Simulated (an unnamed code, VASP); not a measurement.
**ZnAg: VASP beside the unnamed code**

Aim: how closely do two programs agree when they are given the same cell, functional and k mesh? The cell comes out of the VASP series on this material, whose earlier steps may have relaxed, scaled or displaced it; both programs get it as it stands.

Main program and level: unnamed code; plane waves, with VASP 6.6.1 beside it; relaxation of cell and atoms at LDA.

### Step 1. Set-up

The structure is cubic, space group Pm-3m (No. 221). Conventional cell: a = 3.080 Å, b = 3.080 Å, c = 3.080 Å, α = 90.00°, β = 90.00°, γ = 90.00°. Nearest to Ag lie 8 Zn at 2.67 Å. Nearest to Zn lie 8 Ag at 2.67 Å. Farther neighbours are not listed.

### Step 2. VASP: relaxation of cell and atoms, LDA

The relaxed volume is the usual yardstick between codes: its relative difference is about their pressure difference at one cell divided by the bulk modulus.

Lines of VASP's logs that name or quote its potential files are left out.

Contents of INCAR:

```
SYSTEM = ZnAg
PREC = Accurate
ENCUT = 450
EDIFF = 1E-06
NELM = 100
ISMEAR = 1
SIGMA = 0.15
LREAL = .FALSE.
ALGO = Normal
GGA = CA
NBANDS = 17
LASPH = .TRUE.
LORBIT = 11
LWAVE = .FALSE.
LCHARG = .FALSE.
KPAR = 4
IBRION = 2
NSW = 50
ISIF = 3
EDIFFG = -0.006
```

Contents of POSCAR:

```
ZnAg
1.0
    3.0800959776      0.0000000000      0.0000000000
    0.0000000000      3.0800959776      0.0000000000
    0.0000000000      0.0000000000      3.0800959776
Ag Zn
1 1
Direct
    0.0000000000      0.0000000000      0.0000000000
    0.5000000000      0.5000000000      0.5000000000
```

Contents of KPOINTS:

```
Automatic mesh
0
Gamma
14 14 14
0 0 0
```

PAW data sets: Ag and Zn (LDA family, release 64).

Started as:

```bash
$ mpirun -np 4 vasp_std
```

Numbers of over 12 decimals in the logs are rounded to 6 here.

The log of the run:

```text
[banner, memory and clock lines left out]
running    4 mpi-ranks, on    1 nodes
 distrk:  each k-point on    1 cores,    4 groups
 distr:  one band on    1 cores,    1 groups

 POSCAR found type information on POSCAR AgZn
 POSCAR found :  2 types and       2 ions
 LDA part: xc-table for (Slater(with rela. corr.)+CA(PZ))
 , standard interpolation
 POSCAR, INCAR and KPOINTS ok, starting setup
 FFT: planning ... GRIDC
 FFT: planning ... GRID_SOFT
 FFT: planning ... GRID
 WAVECAR not read
 entering main loop
       N       E                     dE             d eps       ncg     rms          rms(c)
DAV:   1     0.113158539990E+03    0.11316E+03   -0.10709E+04  4208   0.160E+03
DAV:   2    -0.267633306451E+01   -0.11583E+03   -0.11189E+03  4135   0.297E+02
DAV:   3    -0.634929743379E+01   -0.36730E+01   -0.36583E+01  4591   0.628E+01
DAV:   4    -0.637335763755E+01   -0.24060E-01   -0.24055E-01  4602   0.444E+00
DAV:   5    -0.637360756451E+01   -0.24993E-03   -0.24992E-03  4625   0.464E-01    0.778E+00
DAV:   6    -0.583360405195E+01    0.54000E+00   -0.19178E+00  4299   0.180E+01    0.489E+00
DAV:   7    -0.580596271092E+01    0.27641E-01   -0.31990E-02  5294   0.453E+00    0.269E+00
DAV:   8    -0.579263956122E+01    0.13323E-01   -0.83338E-03  4320   0.102E+00    0.135E-01
DAV:   9    -0.579256944380E+01    0.70117E-04   -0.14971E-04  5484   0.348E-01    0.457E-02
DAV:  10    -0.579257315684E+01   -0.37130E-05   -0.35864E-05  4976   0.716E-02    0.118E-02
DAV:  11    -0.579257173353E+01    0.14233E-05   -0.64679E-06  4278   0.340E-02    0.266E-03
DAV:  12    -0.579257174582E+01   -0.12295E-07   -0.12358E-07  2132   0.398E-03
   1 F= -.57925717E+01 E0= -.57929056E+01  d E =-.579257E+01
 curvature:   0.00 expect dE= 0.000E+00 dE for cont linesearch  0.000E+00
 trial: gam= 0.00000 g(F)=  0.000E+00 g(S)=  0.233E-04 ort = 0.000E+00 (trialstep = 0.100E+01)
 search vector abs. value=  0.233E-04
 bond charge predicted
       N       E                     dE             d eps       ncg     rms          rms(c)
DAV:   1    -0.579312422742E+01   -0.55249E-03   -0.66345E-03  4207   0.143E+00    0.157E-01
DAV:   2    -0.579261829333E+01    0.50593E-03   -0.15323E-03  4278   0.820E-01    0.522E-02
DAV:   3    -0.579258949022E+01    0.28803E-04   -0.30226E-05  4266   0.601E-02    0.314E-02
DAV:   4    -0.579257663532E+01    0.12855E-04   -0.61858E-06  4928   0.790E-02    0.412E-03
DAV:   5    -0.579257635321E+01    0.28211E-06   -0.17042E-06  2758   0.246E-02
   2 F= -.57925764E+01 E0= -.57929112E+01  d E =-.460739E-05
 trial-energy change:   -0.000005  1 .order   -0.000008   -0.000023    0.000007
 step:   0.7793(harm=  0.7793)  dis= 0.00000  next Energy=    -5.792581 (dE=-0.907E-05)
 reached required accuracy - stopping structural energy minimisation
```

Hardware: 4 MPI ranks of Intel Xeon 6975P-C (Granite Rapids), shared host.

From OUTCAR (step 2):

```text
ion  position               nearest neighbor table
   1  0.000  0.000  0.000-   2 2.67   2 2.67   2 2.67   2 2.67   2 2.67   2 2.67   2 2.67   2 2.67

  LATTYP: Found a simple cubic cell.
 ALAT       =     3.0800959776

 Subroutine GETGRP returns: Found 48 space group operations
 (whereof 48 operations were pure point group operations)

The static configuration has the point symmetry O_h .

 Found    120 irreducible k-points:

   k-points           NKPTS =    120   k-points in BZ     NKDIM =    120   number of bands    NBANDS=     17

   dimension x,y,z NGX =    24 NGY =   24 NGZ =   24
   dimension x,y,z NGXF=    48 NGYF=   48 NGZF=   48

   ENCUT  =  450.0 eV  33.07 Ry    5.75 a.u.   5.33  5.33  5.33*2*pi/ulx,y,z

   NELECT =      23.0000    total number of electrons

 k-points in reciprocal lattice and weights: Automatic mesh
   0.00000000  0.00000000  0.00000000       0.000
   0.07142857  0.00000000  0.00000000       0.002
   0.14285714  0.00000000  0.00000000       0.002
   0.21428571  0.00000000  0.00000000       0.002
   0.28571429  0.00000000  0.00000000       0.002
   0.35714286  0.00000000  0.00000000       0.002
   0.42857143  0.00000000  0.00000000       0.002
   0.50000000  0.00000000  0.00000000       0.001
   0.07142857  0.07142857  0.00000000       0.004
[...]
0.50000000  0.50000000  0.42857143       0.002
   0.50000000  0.50000000  0.50000000       0.000

 average (electrostatic) potential at core
       1 -73.2778       2 -33.9104

 E-fermi :   7.0364

 k-point     1 :       0.0000    0.0000    0.0000
  band No.  band energies     occupation
    ...
      7       1.2652      2.00000
      8       1.2652      2.00000
      9       2.5261      2.00000
     10       2.5261      2.00000
     11       2.5261      2.00000
     12      12.4227      0.00000
     13      12.4227      0.00000
     14      12.4227      0.00000
     15      18.1547      0.00000
     16      18.6807      0.00000
    ...

 k-point     2 :       0.0714    0.0000    0.0000
  band No.  band energies     occupation
    ...
      7       1.2498      2.00000
      8       1.2858      2.00000
      9       2.4729      2.00000
     10       2.4729      2.00000
     11       2.5178      2.00000
     12      11.7230      0.00000
     13      12.5787      0.00000
     14      12.5787      0.00000
     15      18.3331      0.00000
     16      18.6630      0.00000
    ...

 k-point     3 :       0.1429    0.0000    0.0000
  band No.  band energies     occupation
    ...
      7       1.2051      2.00000
      8       1.3449      2.00000
      9       2.3283      2.00000
     10       2.3283      2.00000
     11       2.4945      2.00000
     12      10.2486      0.00000
     13      13.0317      0.00000
     14      13.0317      0.00000
     15      18.4209      0.00000
     16      18.6113      0.00000
    ...

  Total        0.0050784      0.0050784      0.0050784     -0.0000000     -0.0000000     -0.0000000
  in kB        0.2788090      0.2788090      0.2788090     -0.0000000     -0.0000000     -0.0000000
  external PRESSURE =       0.2788090 kB  Pullay stress =       0.0000000 kB

  energy-cutoff  :      450.00
  volume of cell :       29.18
      direct lattice vectors                 reciprocal lattice vectors
     3.078763427 -0.000000000  0.000000000     0.324805729 -0.000000000  0.000000000
     0.000000000  3.078763427  0.000000000     0.000000000  0.324805729  0.000000000
    -0.000000000 -0.000000000  3.078763427    -0.000000000 -0.000000000  0.324805729

 POSITION                                       TOTAL-FORCE (eV/Angst)
 -----------------------------------------------------------------------------------
      0.00000      0.00000      0.00000         0.000000      0.000000      0.000000
      1.53938      1.53938      1.53938        -0.000000     -0.000000      0.000000
 -----------------------------------------------------------------------------------
    total drift:                                0.000000      0.000000     -0.000000

  FREE ENERGIE OF THE ION-ELECTRON SYSTEM (eV)
  ---------------------------------------------------
  free  energy   TOTEN  =        -5.7925763532 eV

  energy  without entropy=       -5.7935810303  energy(sigma->0) =       -5.79291125

 reached required accuracy - stopping structural energy minimisation

 total charge
# of ion       s       p       d       tot
------------------------------------------
    1        0.467   0.430   9.112  10.009
    2        0.575   0.491   9.752  10.818
--------------------------------------------------
tot          1.042   0.922  18.864  20.828

[... 3 further parts left out ...]
```

CONTCAR:

```
ZnAg
   1.00000000000000
     3.0787634267113022   -0.0000000000000000    0.0000000000000000
     0.0000000000000000    3.0787634267113022    0.0000000000000000
    -0.0000000000000000   -0.0000000000000000    3.0787634267113022
  Ag              Zn
     1     1
Direct
     0.0000000000000000    0.0000000000000000    0.0000000000000000
     0.5000000000000000    0.5000000000000000    0.5000000000000000
```

### Step 3. The unnamed code: relaxation of cell and atoms, LDA

The unnamed code runs on its default PAW (the set named soft_2) files.

The same cell, functional (in two slightly different forms), mesh and smearing now go to the unnamed code, which takes its cutoff from its data sets.

Contents of input.yaml:

```yaml
crystal:
  lattice:
    - [3.0800959776, 0.0, 0.0]
    - [0.0, 3.0800959776, 0.0]
    - [0.0, 0.0, 3.0800959776]
  atoms:
    - { symbol: Ag, position: [0.0, 0.0, 0.0] }
    - { symbol: Zn, position: [0.5, 0.5, 0.5] }
hamiltonian:
  xc: lda
  pseudopotentials: { kind: paw }
kpoints:
  mp_grid: { grid: [14, 14, 14] }
scf:
  occupations: { method: methfessel_paxton, width: 0.15 }
relax:
  f_tol: 0.01
  max_steps: 60
  cell: { stress_tol: 0.05 }
output:
  forces: true
  stress: true
  write_density: true
  write_potential: true
  elf: true
  volumetric_format: npy
```

Started as:

```bash
$ dft run input.yaml --threads 4 --pin off --max-ram 9216MiB --backend cpu --events-out ev --progress --plain --runs-dir out
```

The log of the run:

```text
Engine: dft, x86_64-unknown-linux-gnu
Pseudopotentials: kind: paw
Pseudopotential: Ag, paw, valence charge 19, recommended cutoff 420 eV (normal), Ag.paw
Pseudopotential: Zn, paw, valence charge 12, recommended cutoff 420 eV (normal), Zn.paw
Functional definition: SPW92
  exchange = slater_x
  correlation = pw_c
Crystal: 2 atoms, lattice volume = 29.221 Å³
Basis set: ecut = 420 eV, 587 PW (Γ)
Bands: 20, of which v1, the nominal top of the filled ones, is band 16 counted from 1 (15 counted from 0)
Symmetry: 48 space group operations
Space group: Pm-3m (ITA 221), of the structure as read, at distance tolerance 3.1e-5 Å
k-points: 120 of 2744
Non-local potential: Ag, projectors of the file, l = 0: 3, l = 1: 2, l = 2: 2, l = 3: 1
Non-local potential: Zn, projectors of the file, l = 0: 2, l = 1: 2, l = 2: 3, l = 3: 1
PAW form: soft (Blöchl's): semilocal exchange-correlation on the pseudo side does not see the compensation charge
PAW frozen core: Ag, regenerated for the run's functional, and the local potential with it (the file was generated under x = pbe(κ = 0.804, μ = 0.219515), c = pbe(β = 0.066725))
PAW frozen core: Zn, regenerated for the run's functional, and the local potential with it (the file was generated under x = pbe(κ = 0.804, μ = 0.219515), c = pbe(β = 0.066725))
PAW one-centre angular grid: Ag, 590 points (default); XC on 64 Gauss nodes
PAW one-centre angular grid: Zn, 590 points (default); XC on 64 Gauss nodes
Initial density: superposition of atomic densities (neutral atoms: chi_scale 0, normalization atom), corrected by the library's trained network
Initial wavefunctions: pseudopotential atomic-orbital guess
Functional: x = slater, c = lda
SCF iter   1: F=—  HF=-10704.557277 eV  |F-HF|=—  |Δ(HF+E_count)|=         —  Δρ=1.13e-2  dr2=3.01e-2  ethr=1.77e-3  ⟨swp⟩=5.0  Hψ=9963  notcnv=0
preconditioner: auto → none  [insulator: Δε(μ)=0.126 eV  Ē_g=13.271 eV  σ=0.150 eV  W_gap=0.54  n_scr=6 (ndim 8)  ℏωp=32.9 eV  f_vac=0.000  D(μ)=0.26/eV (n_scr^D=0)  ε∞_Penn≈7.2]
SCF iter   2: F=—  HF=-10704.552737 eV  |F-HF|=—  |Δ(HF+E_count)|=   4.54e-3  S|Δr|=    0.00e0  Δρ=7.19e-3  dr2=1.25e-2  ethr=9.69e-5  ⟨swp⟩=2.6  Hψ=5364  notcnv=0  defer=28
SCF iter   3: F=—  HF=-10704.549440 eV  |F-HF|=—  |Δ(HF+E_count)|=   3.30e-3  S|Δr|=    0.00e0  Δρ=2.05e-3  dr2=3.33e-4  ethr=4.02e-5  ⟨swp⟩=2.1  Hψ=3144  notcnv=0  defer=28
SCF iter   4: F=—  HF=-10704.549495 eV  |F-HF|=—  |Δ(HF+E_count)|=   5.45e-5  S|Δr|=    0.00e0  Δρ=1.21e-3  dr2=1.88e-4  ethr=1.08e-6  ⟨swp⟩=2.0  Hψ=3686  notcnv=0  defer=28
SCF iter   5: F=—  HF=-10704.549438 eV  |F-HF|=—  |Δ(HF+E_count)|=   5.72e-5  S|Δr|=    0.00e0  Δρ=8.18e-5  dr2=1.18e-6  ethr=6.08e-7  ⟨swp⟩=2.0  Hψ=3300  notcnv=0  defer=28
SCF iter   6: F=—  HF=-10704.549419 eV  |F-HF|=—  |Δ(HF+E_count)|=   1.86e-5  S|Δr|=    0.00e0  Δρ=1.27e-5  dr2=3.29e-8  ethr=3.23e-10  ⟨swp⟩=7.6  Hψ=14282  notcnv=0
SCF iter   7: F=-10704.549419 eV  HF=-10704.549419 eV  |F-HF|=4.75e-10  |Δ(HF+E_count)|=   9.17e-9  S|Δr|=    0.00e0  Δρ=4.39e-6  dr2=1.76e-9  ethr=1.06e-10  ⟨swp⟩=4.7  Hψ=12934  notcnv=0
SCF 1 converged in 7 iterations: F = -10704.549419 eV  dr2 = 1.76e-9
  greatest PAW one-centre occupation: 1.003 electrons in one spin orbital (limit 2), on the Ag atom at site 0 (counted from 0), in its partial waves of l = 0
relax step   1: F+E_penalty+E_count = -10704.54941897 eV  Δ(F+E_penalty+E_count) = +0.000e0 eV  max|allowed force component| = 2.419e-29 eV/Å  Δτ_max = 0.0000 Å  P = -0.530 GPa  Ω = 29.221 Å³  (7 SCF iters, dr2 threshold 1.00e-7 eV, accepted)
[...]
relax step   2: F+E_penalty+E_count = -10704.54965076 eV  Δ(F+E_penalty+E_count) = -2.318e-4 eV  max|allowed force component| = 9.203e-31 eV/Å  Δτ_max = 0.0000 Å  P = +0.076 GPa  Ω = 29.087 Å³  energy of the carried Pulay correction = +4.025e-5 eV  (5 SCF iters, dr2 threshold 2.00e-7 eV, accepted)
[...]
relax step   3: F+E_penalty+E_count = -10704.54964964 eV  Δ(F+E_penalty+E_count) = +1.120e-6 eV  max|allowed force component| = 8.875e-31 eV/Å  Δτ_max = 0.0000 Å  P = -0.001 GPa  Ω = 29.103 Å³  energy of the carried Pulay correction = +3.523e-5 eV  (4 SCF iters, dr2 threshold 1.43e-8 eV, accepted)
[...]
relax step   4: F+E_penalty+E_count = -10704.54961245 eV  Δ(F+E_penalty+E_count) = +3.718e-5 eV  max|allowed force component| = 1.611e-30 eV/Å  Δτ_max = 0.0000 Å  P = -0.000 GPa  Ω = 29.103 Å³  stress off target by 3.88e-4 GPa  SCF on the basis re-selected at this cell (its energy is not comparable with the rows above)  (5 SCF iters)
basis re-selected at this cell: Δ(F+E_penalty+E_count) = +3.718e-5 eV, ΔP = +0.000 GPa vs the last step (what re-selecting the basis moved, of the pressure what is left beyond the Pulay correction that the steps carried, after the strain that the cell walked since its last selection, with what the two solves' SCF thresholds leave and, on support functions, any second-order correction that the steps lacked; it is no m [...]
SCF converged after 5 iterations
Stability not checked: this state was not tested for a lower state beside it, because cold or Methfessel-Paxton smearing, or corrected tetrahedra, fill the levels in a way that the test cannot read (fill_not_monotonic; see scf.lower_state_search)
Free energy (F): -10704.549612 eV
Harris-Foulkes:  -10704.549612 eV  (|F-HF|=3.64e-12)
Internal energy: -10704.550602 eV  (E = F + TS)
E sigma→0 (E₀):  -10704.549860 eV
Entropy (-TS):   0.000990 eV (0.495 meV/atom)
Fermi energy:    16.270178 eV
--- Per-component energies (eV) ---
  E_band       = -162.243098
  E_kinetic    = 660.722482
  E_local      = -3599.892851  (includes V_loc(G=0)·N_el)
  E_nonlocal   = 699.779634
  E_hartree    = 1587.128121
  E_xc         = -321.228474
  E_vxc        = -290.738201  (∫ρ·V_xc dr)
  E_paw        = -5523.597964  (= ΣΔE_a)
  E_vpaw       = -806.370221  (= ΣTr[D̂ρ^β])
  E_aug_tail   = -0.000148  (compensation charges beyond the density's cutoff)
  E_ewald      = -4209.743351
  E_core_change = 2.281949  (= ΣΔE_core)
  E_smearing   = 0.000990  (= −TS)
  E_closure    = -0.000000  (closes the sum)
  Σ components = -10704.549612   (vs F -10704.549612, Δ=0.00e0)
--- Forces (eV/Å), atoms counted from 1 ---
  atom   1  Ag     0.00000000    -0.00000000     0.00000000
  atom   2  Zn    -0.00000000     0.00000000    -0.00000000
  max |Σ_I F_I| component: 3.09e-30 eV/Å
--- Stress (GPa, compression-positive) ---
       -0.000388      -0.000000      -0.000000
       -0.000000      -0.000388       0.000000
       -0.000000       0.000000      -0.000388
  P = ⅓ Tr σ = -0.0004 GPa (-0.004 kbar)
--- Band table (eV; the first three rows and the last of 120) ---
  k-point 0: bands = [... 12 lower, 11.7891, 11.7891, 11.7891, 21.6451, 21.6451, 21.6451, 27.3700, 27.8840]
  k-point 1: bands = [... 12 lower, 11.7352, 11.7352, 11.7806, 20.9459, 21.8020, 21.8020, 27.5478, 27.8658]
  k-point 2: bands = [... 12 lower, 11.5885, 11.5885, 11.7566, 19.4724, 22.2573, 22.2573, 27.6323, 27.8117]
  k-point 119: bands = [... 12 lower, 12.2208, 12.2208, 18.0314, 20.4458, 20.4458, 20.4458, 21.2673, 21.2673]
--- Relaxed structure (3 steps of the walk, 3 accepted, 1 SCFs on fresh bases) ---
  F+E_penalty+E_count = -10704.54961245 eV   max|allowed force component| = 1.611e-30 eV/Å   (the final SCF, on the basis selected at the relaxed cell)
  cell:  # Å, volume = 29.1033 Å³
    - [3.075962, 0, 0]
    - [0, 3.075962, 0.0]
    - [0, 0.0, 3.075962]
  atoms:
    - { symbol: Ag, position: [0, 0, 0] }
    - { symbol: Zn, position: [0.5, 0.5, 0.5] }
```

Run time: 4.7 s. Hardware: 4 threads of Intel Xeon at 2.60GHz (Ice Lake), shared host; peak memory 0.46 GiB; 12 s of CPU time.

### Step 4. Comparison

Known differences besides the PAW data sets themselves: the two LDA forms differ slightly; both relaxations stop at a tolerance, which leaves soft axes loose, and VASP keeps its plane-wave basis; the data sets hold 31 valence electrons in the unnamed code (default PAW (the set named soft_2) files) and 23 in VASP; the cutoff is 420 eV in the unnamed code and 450 eV in VASP; the unnamed code makes its cores anew for this functional, VASP keeps those of its LDA data sets; the unnamed code adds a Pulay correction to the stress that steers its cell, VASP none. Total energies have different zeros and are not compared.

The two programs side by side:

```csv
quantity,unnamed code,VASP,difference
volume (Å³),29.10,29.18,-0.27 %
"edge a after relaxation, in the typed setting (Å)",3.076,3.079,-0.09 %
```

The walks stopped with 0.00 GPa left in the unnamed code and 0.03 GPa in VASP; each walk ends within a tolerance, so the volume difference is uncertain by about these residues over the bulk modulus, most in soft cells.

### Step 5. Results

- difference in volume (relaxation of cell and atoms, LDA): -0.27 %

**Reading.** The difference in volume is -0.27 % (relaxation of cell and atoms, LDA), within the 1.2 % picked in this series as the mark of a large difference, as far as the stopping tolerances let one tell. How closely two codes agree says nothing of how well the functional describes the real material.

[Lines on the potential files, build, host, timing and source positions are cut from VASP's logs without a mark.]

[Logs are printed without paths, hosts, clocks, repeated set-up lines and the standing remarks that a program may print on its own settings, such as how far it seeks lower states.]

[Hosts, paths, dates, database ids (printed as entryN), source tags and the programs' standing remarks are cut or masked in the printed files.]
